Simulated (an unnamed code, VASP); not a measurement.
# MoSeS: VASP beside the unnamed code, part 2 of 2

Wanted: the spread between two codes on one cell, functional and k mesh. The cell is taken from a series of runs on this material, whose earlier steps may have relaxed, scaled, displaced or heated it; both programs get it as it stands.

VASP 6.6.1 and the unnamed code.

So far: The structure; VASP: single point, HSE06.

### Step 3. The unnamed code: single point, HSE06

Level of this step: the unnamed code beside VASP: Kohn-Sham DFT, plane waves, HSE06 (unnamed code).

The unnamed code runs on its PAW soft_1 files.

The same cell, functional and mesh now go to the unnamed code, which takes its cutoff from its data sets.

The input, input.yaml:

```yaml
crystal:
  lattice:
    - [3.2525112014, 0.0, 0.0]
    - [-1.6262556007, 2.8167573265, 0.0]
    - [0.0, 0.0, 13.61727037]
  atoms:
    - { symbol: Mo, position: [0.0, 0.0, 0.25914775] }
    - { symbol: Mo, position: [0.0, 0.0, 0.74085225] }
    - { symbol: Se, position: [0.66666667, 0.33333333, 0.86488755] }
    - { symbol: Se, position: [0.33333333, 0.66666667, 0.13511245] }
    - { symbol: S, position: [0.33333333, 0.66666667, 0.3705878] }
    - { symbol: S, position: [0.66666667, 0.33333333, 0.6294122] }
kpoints:
  mp_grid: { grid: [6, 6, 2] }
  band_path:
    path:
      - [0.0, 0.0, 0.0]
      - [0.5, 0.0, 0.0]
      - [0.33333333, 0.33333333, 0.0]
      - [0.0, 0.0, 0.5]
      - [0.5, 0.0, 0.5]
      - [0.33333333, 0.33333333, 0.5]
    npoints: 1
hamiltonian:
  xc: hse06
  pseudopotentials: { kind: paw, paw: { folder: soft_1 } }
scf:
  occupations: { method: fixed }
  n_extra_bands: 6
output:
  eigenvalues: true
```

The run is started by

```bash
$ dft run input.yaml --threads 4 --pin off --max-ram 138240MiB --backend cuda --events-out ev --progress --plain --runs-dir out --devices 1 --max-vram 26GiB
```

Numbers of over 12 decimals in the logs are rounded to 6 here.

Output:

```text
scf.n_extra_bands = 6 over 36 filled bands (N_el = 72.0): the run solves 42 bands
GPUs: using 1 of 1 available (devices: 1).
Engine: dft, x86_64-unknown-linux-gnu
Pseudopotentials: kind: paw
Pseudopotential: Mo, paw, valence charge 14, recommended cutoff 420 eV (normal), soft_1/Mo.paw
Pseudopotential: Se, paw, valence charge 16, recommended cutoff 420 eV (normal), soft_1/Se.paw
Pseudopotential: S, paw, valence charge 6, recommended cutoff 420 eV (normal), soft_1/S.paw
Functional definition: HSE06
  parameter a = 0.25
  parameter omega = 0.11/bohr
  exchange = pbe_x - a*pbe_x_sr(omega) + a*exact_x_sr(omega)
  correlation = pbe_c
davidson cushion auto → on  (no smearing: the cushion is to keep the highest requested band from converging to the state above it; pin scf.eigensolver.cushion to override)
device memory: the entry about to start is reckoned to put 2.7 GiB on a device that reports 22.3 GiB free
GPU FFT provider: cuFFT
GPU libraries: cuBLAS 13.8.2, cuFFT 12.4.0, cuSOLVER 12.3.4
Crystal: 6 atoms, lattice volume = 124.755 Å³
Basis set: ecut = 420 eV, 2481 PW (Γ)
Bands: 42, of which v1, the nominal top of the filled ones, is band 36 counted from 1 (35 counted from 0)
Symmetry: 12 space group operations
Space group: P-3m1 (ITA 164), of the structure as read, at distance tolerance 5.0e-5 Å
k-points: 14 of 72
Non-local potential: Mo, projectors of the file, l = 0: 3, l = 1: 2, l = 2: 2, l = 3: 1
Non-local potential: Se, projectors of the file, l = 0: 2, l = 1: 2, l = 2: 3, l = 3: 1
Non-local potential: S, projectors of the file, l = 0: 2, l = 1: 2, l = 2: 1
PAW form: soft (Blöchl's): semilocal exchange-correlation on the pseudo side does not see the compensation charge
PAW frozen core: Mo, regenerated for the run's functional, and the local potential with it (the file was generated under x = pbe(κ = 0.804, μ = 0.219515), c = pbe(β = 0.066725))
PAW frozen core: Se, regenerated for the run's functional, and the local potential with it (the file was generated under x = pbe(κ = 0.804, μ = 0.219515), c = pbe(β = 0.066725))
PAW frozen core: S, regenerated for the run's functional, and the local potential with it (the file was generated under x = pbe(κ = 0.804, μ = 0.219515), c = pbe(β = 0.066725))
PAW one-centre angular grid: Mo, 590 points (default); XC on 64 Gauss nodes
PAW one-centre angular grid: Se, 590 points (default); XC on 64 Gauss nodes
PAW one-centre angular grid: S, 110 points (default); XC on 64 Gauss nodes
Initial density: superposition of atomic densities (chi_scale 0.1, normalization cell, long waves kept (reshape's long-wave potential 0.43 eV rms))
Initial wavefunctions: pseudopotential atomic-orbital guess
GPU buffer pool allocated for 55296 grid points (all kernels)
GPU transforms: local potential and band sums: pruned to the plane-wave sphere, on 24×24×96
Functional: x = pbe(κ = 0.804, μ = 0.219515), c = pbe(β = 0.066725), warm-up for x = pbe(κ = 0.804, μ = 0.219515) + 0.25 (exact − pbe) at short range (hse, ω = 0.207870 Å⁻¹), c = pbe(β = 0.066725); HSE06 as pw.x's `hse` composes it (authors' and Libxc's form: `xc: wpbeh`)
SCF iter   1: F=—  HF=-22660.760735 eV  |F-HF|=—  |Δ(HF+E_count)|=         —  Δρ=4.92e-2  dr2=1.05e1  ethr=1.00e-1  ⟨swp⟩=3.9  Hψ=1670  notcnv=0
preconditioner: auto → none  [insulator: Δε(μ)=0.865 eV  Ē_g=7.769 eV  n_scr=40 (ndim 8)  ℏωp=19.9 eV  f_vac=0.084]
SCF iter   2: F=—  HF=-22672.077754 eV  |F-HF|=—  |Δ(HF+E_count)|=    1.13e1  Δρ=9.76e-2  dr2=2.13e2  ethr=1.46e-2  ⟨swp⟩=5.4  Hψ=1852  notcnv=0  defer=2  recentre
SCF iter   3: F=—  HF=-22660.100467 eV  |F-HF|=—  |Δ(HF+E_count)|=    1.20e1  Δρ=3.94e-2  dr2=7.44e0  ethr=1.46e-2  ⟨swp⟩=4.4  Hψ=1609  notcnv=0
SCF iter   4: F=—  HF=-22659.224014 eV  |F-HF|=—  |Δ(HF+E_count)|=   8.76e-1  Δρ=2.30e-2  dr2=9.95e-1  ethr=1.03e-2  ⟨swp⟩=2.1  Hψ=1303  notcnv=0
SCF iter   5: F=—  HF=-22659.114741 eV  |F-HF|=—  |Δ(HF+E_count)|=   1.09e-1  Δρ=1.18e-2  dr2=4.41e-1  ethr=1.38e-3  ⟨swp⟩=3.1  Hψ=1568  notcnv=0
SCF iter   6: F=—  HF=-22659.091684 eV  |F-HF|=—  |Δ(HF+E_count)|=   2.31e-2  Δρ=9.40e-3  dr2=2.26e-1  ethr=6.12e-4  ⟨swp⟩=3.0  Hψ=1467  notcnv=0
SCF iter   7: F=—  HF=-22659.069475 eV  |F-HF|=—  |Δ(HF+E_count)|=   2.22e-2  Δρ=5.07e-3  dr2=7.13e-2  ethr=3.15e-4  ⟨swp⟩=2.0  Hψ=1302  notcnv=0
SCF iter   8: F=—  HF=-22659.059892 eV  |F-HF|=—  |Δ(HF+E_count)|=   9.58e-3  Δρ=1.54e-3  dr2=7.74e-3  ethr=9.91e-5  ⟨swp⟩=2.3  Hψ=1306  notcnv=0
iter 9 solved again at ethr=7.85e-7 eV; its pass at ethr=1.08e-5 eV (dr2=5.65e-4 eV) is discarded
SCF iter   9: F=—  HF=-22659.059025 eV  |F-HF|=—  |Δ(HF+E_count)|=   8.67e-4  Δρ=3.75e-4  dr2=5.50e-4  ethr=7.85e-7  ⟨swp⟩=3.8  Hψ=2796  notcnv=0
[...]
SCF 1 stopped early in 10 iterations: F = -22659.058936 eV  dr2 = 2.80e-5
  greatest PAW one-centre occupation: 1.000 electrons in one spin orbital (limit 2), on the Se atom at site 3 (counted from 0), in its partial waves of l = 2
device memory: the entry about to start is reckoned to put 3.5 GiB on a device that reports 22.0 GiB free
GPU FFT provider: cuFFT
GPU libraries: cuBLAS 13.8.2, cuFFT 12.4.0, cuSOLVER 12.3.4
Initial density: handed on by an earlier stage of this run
Initial wavefunctions: those handed on with the density
GPU buffer pool allocated for 55296 grid points (all kernels)
GPU transforms: local potential and band sums: pruned to the plane-wave sphere, on 24×24×96
Functional: x = pbe(κ = 0.804, μ = 0.219515) + 0.25 (exact − pbe) at short range (hse, ω = 0.207870 Å⁻¹), c = pbe(β = 0.066725); HSE06 as pw.x's `hse` composes it (authors' and Libxc's form: `xc: wpbeh`)
Exchange kernel: α = 0.2500, screened, ω = 0.2079 Å⁻¹, Wigner–Seitz truncation, v(0) = 1044.9620 eV·Å³, q-mesh 6×6×2, nearest image of the exchange supercell L = 19.52 Å, pair-density grid 15×15×60, without the augmentation charges, whose exchange is taken in its separable form by FFT convolution over the k-point mesh (sized by the pseudopotential files, 20×20×96 at the most), smooth part of the exact exchange by density-matrix convolution in up to 4.41 GiB of GPU memory as planned if the GPU has room (build and FFT work areas not counted)
Frozen-core exchange: fock
[...]
preconditioner: auto → none  [insulator: Δε(μ)=1.562 eV  Ē_g=8.894 eV  n_scr=40 (ndim 8)  ℏωp=19.9 eV  f_vac=0.119]
[...]
SCF iter   4: F=—  HF=-22666.984247 eV  |F-HF|=—  |Δ(HF+E_count)|=   1.95e-3  Δρ=3.58e-4  dr2=7.11e-4  ethr=3.89e-7  ⟨swp⟩=4.0  Hψ=2036  notcnv=0
SCF iter   5: F=—  HF=-22666.985683 eV  |F-HF|=—  |Δ(HF+E_count)|=   1.44e-3  Δρ=4.91e-4  dr2=9.09e-4  ethr=3.89e-7  ⟨swp⟩=4.0  Hψ=1784  notcnv=0
SCF iter   6: F=—  HF=-22666.985540 eV  |F-HF|=—  |Δ(HF+E_count)|=   1.43e-4  Δρ=1.16e-4  dr2=1.02e-4  ethr=3.89e-7  ⟨swp⟩=3.0  Hψ=1442  notcnv=0
SCF iter   7: F=-22666.985526 eV  HF=-22666.985529 eV  |F-HF|=3.44e-6  |Δ(HF+E_count)|=   1.07e-5  Δρ=2.99e-5  dr2=1.63e-5  ethr=1.03e-7  ⟨swp⟩=2.6  Hψ=1318  notcnv=0
SCF 2 stopped early in 7 iterations: F = -22666.985526 eV  dr2 = 1.63e-5
hybrid outer 1: dexx = +2.382e-2 eV, tail = 1.65e-4 eV
GPU FFT provider: cuFFT
GPU libraries: cuBLAS 13.8.2, cuFFT 12.4.0, cuSOLVER 12.3.4
GPU buffer pool allocated for 55296 grid points (all kernels)
GPU transforms: local potential and band sums: pruned to the plane-wave sphere, on 24×24×96
Exchange kernel: α = 0.2500, screened, ω = 0.2079 Å⁻¹, Wigner–Seitz truncation, v(0) = 1044.9620 eV·Å³, q-mesh 6×6×2, nearest image of the exchange supercell L = 19.52 Å, pair-density grid 15×15×60, without the augmentation charges, whose exchange is taken in its separable form by FFT convolution over the k-point mesh (sized by the pseudopotential files, 20×20×96 at the most), smooth part of the exact exchange by density-matrix convolution in up to 4.41 GiB of GPU memory as planned if the GPU has room (build and FFT work areas not counted)
Frozen-core exchange: fock
SCF iter   1: F=—  HF=-22666.985842 eV  |F-HF|=—  |Δ(HF+E_count)|=         —  Δρ=9.36e-5  dr2=6.36e-5  ethr=1.14e-6  ⟨swp⟩=2.1  Hψ=1303  notcnv=0
preconditioner: auto → none  [insulator: Δε(μ)=1.506 eV  Ē_g=8.779 eV  n_scr=40 (ndim 8)  ℏωp=19.9 eV  f_vac=0.121]
iter 2 solved again at ethr=1.24e-9 eV; its pass at ethr=8.31e-8 eV (dr2=8.94e-7 eV) is discarded
SCF iter   2: F=—  HF=-22666.985837 eV  |F-HF|=—  |Δ(HF+E_count)|=   5.29e-6  Δρ=2.75e-5  dr2=1.64e-6  ethr=1.24e-9  ⟨swp⟩=4.0  Hψ=3204  notcnv=0
SCF iter   3: F=—  HF=-22666.985841 eV  |F-HF|=—  |Δ(HF+E_count)|=   4.20e-6  Δρ=1.92e-5  dr2=5.21e-7  ethr=1.24e-9  ⟨swp⟩=4.1  Hψ=1621  notcnv=0
SCF iter   4: F=—  HF=-22666.985841 eV  |F-HF|=—  |Δ(HF+E_count)|=   7.05e-8  Δρ=6.89e-6  dr2=1.37e-7  ethr=6.07e-10  ⟨swp⟩=2.6  Hψ=1315  notcnv=0
SCF iter   5: F=-22666.985841 eV  HF=-22666.985841 eV  |F-HF|=2.14e-8  |Δ(HF+E_count)|=   3.68e-7  Δρ=4.93e-6  dr2=3.30e-8  ethr=1.11e-10  ⟨swp⟩=4.4  Hψ=1643  notcnv=0
SCF 3 converged in 5 iterations: F = -22666.985841 eV  dr2 = 3.30e-8
hybrid outer 2: dexx = +6.612e-6 eV, tail = 1.18e-7 eV, Δε = 5.63e-3 eV (about 2.47e-4 eV left of the loop's levels)
device memory: the entry about to start is reckoned to put 0.8 GiB on a device that reports 22.0 GiB free
NSCF: frozen V_eff on 6 k-points
hybrid SCF converged: 2 outer / 12 inner (+10 warm-up), last move |dexx| = 6.61e-6 eV, tail = 1.18e-7 eV
Stability not checked: this state was not tested for a lower state beside it, because the functional holds exact exchange (a hybrid, or Hartree-Fock), whose exchange loop this test does not read (fock_operator; see scf.lower_state_search)
Free energy (F): -22666.985841 eV
Frozen-core exchange: fock
Harris-Foulkes:  -22666.985841 eV  (|F-HF|=2.14e-8)
Internal energy: -22666.985841 eV  (E = F + TS)
E sigma→0 (E₀):  -22666.985841 eV
Fermi energy:    9.654080 eV
--- Per-component energies (eV) ---
  E_band       = -1274.634185
  E_kinetic    = 1272.645605
  E_local      = -11342.563760  (includes V_loc(G=0)·N_el)
  E_nonlocal   = -350.836143
  E_hartree    = 5403.465542
  E_xc         = -563.938187
  E_vxc        = -628.192596  (∫ρ·V_xc dr)
  E_exx        = -242.657454  (= α·E_x^exact, valence–valence)
  E_paw        = -11796.000054  (= ΣΔE_a)
  E_vpaw       = -547.298290  (= ΣTr[D̂ρ^β])
  E_aug_tail   = -0.000673  (compensation charges beyond the density's cutoff)
  E_ewald      = -5043.893581
  E_core_change = -3.207137  (= ΣΔE_core)
  E_smearing   = -0.000000  (= −TS)
  E_closure    = 0.000000  (closes the sum)
  Σ components = -22666.985841   (vs F -22666.985841, Δ=-3.64e-12)
--- Band table (eV; the first three rows and the last of 14) ---
  k-point 0: bands = [... 32 lower, 7.7781, 7.8517, 8.8203, 9.6541, 12.6736, 12.6736, 12.7377, 12.7377, ... 2 higher]
  k-point 1: bands = [... 32 lower, 7.7775, 7.7775, 9.1443, 9.5517, 12.6875, 12.6875, 12.7200, 12.7200, ... 2 higher]
  k-point 2: bands = [... 32 lower, 7.5806, 8.2570, 8.6808, 9.0900, 11.7991, 12.2635, 12.3529, 12.4643, ... 2 higher]
  k-point 13: bands = [... 32 lower, 6.7372, 6.7372, 9.1859, 9.1859, 11.1626, 11.1769, 12.6826, 12.6826, ... 2 higher]
```

It took 24 s on 1 × NVIDIA H100 80GB HBM3 (shared by up to 3 runs) with 4 threads of AMD EPYC 7R13 (Zen 3), shared host; peak memory 1.4 GiB.

Reading the cycles: dr2 is the Hartree energy of the density residual (eV), the measure of convergence; HF is the Harris–Foulkes estimate of the energy, which meets the free energy F at convergence.

### Step 4. Side by side

Known differences besides the potentials themselves: exact exchange at q = 0 is treated differently, which shows on coarse meshes; VASP keeps PBE cores, the unnamed code makes them for the functional; fixed occupations in the unnamed code, narrow Gaussian smearing in VASP; the data sets hold 72 valence electrons in the unnamed code (on its PAW soft_1 files) and 52 in VASP; the cutoff is 420 eV in the unnamed code and 400 eV in VASP; VASP takes a coarser grid for exact exchange (PRECFOCK = Fast). Total energies have different zeros and are not compared.

Both answers:

| quantity | unnamed code | VASP | difference |
| --- | --- | --- | --- |
| gap on the k mesh (eV) | 1.507 | 1.517 | -0.009 |

A gap on the mesh is an upper bound, since the band edges may lie between its points.

### Step 5. Summary of results

| Property | Result |
| --- | --- |
| difference in gap on the k mesh (single point, HSE06) | -0.0094 eV |

**Reading.** The difference in gap on the k mesh is -0.0094 eV (single point, HSE06), within the 0.08 eV picked in this series as the mark of a large difference. The data sets hold unlike numbers of valence electrons (72 in the unnamed code and 52 in VASP), so part of the differences may come from the potentials. How closely two codes agree says nothing of how well the functional describes the real material.

[Lines on the potential files, build, host, timing and source positions are cut from VASP's logs without a mark.]

[Logs are printed without paths, hosts, clocks, repeated set-up lines and the standing remarks that a program may print on its own settings, such as how far it seeks lower states.]

[Hosts, paths, dates, database ids (printed as entryN), source tags and the programs' standing remarks are cut or masked in the printed files.]

[VASP runs that did not converge can be left out without a line of their own.]
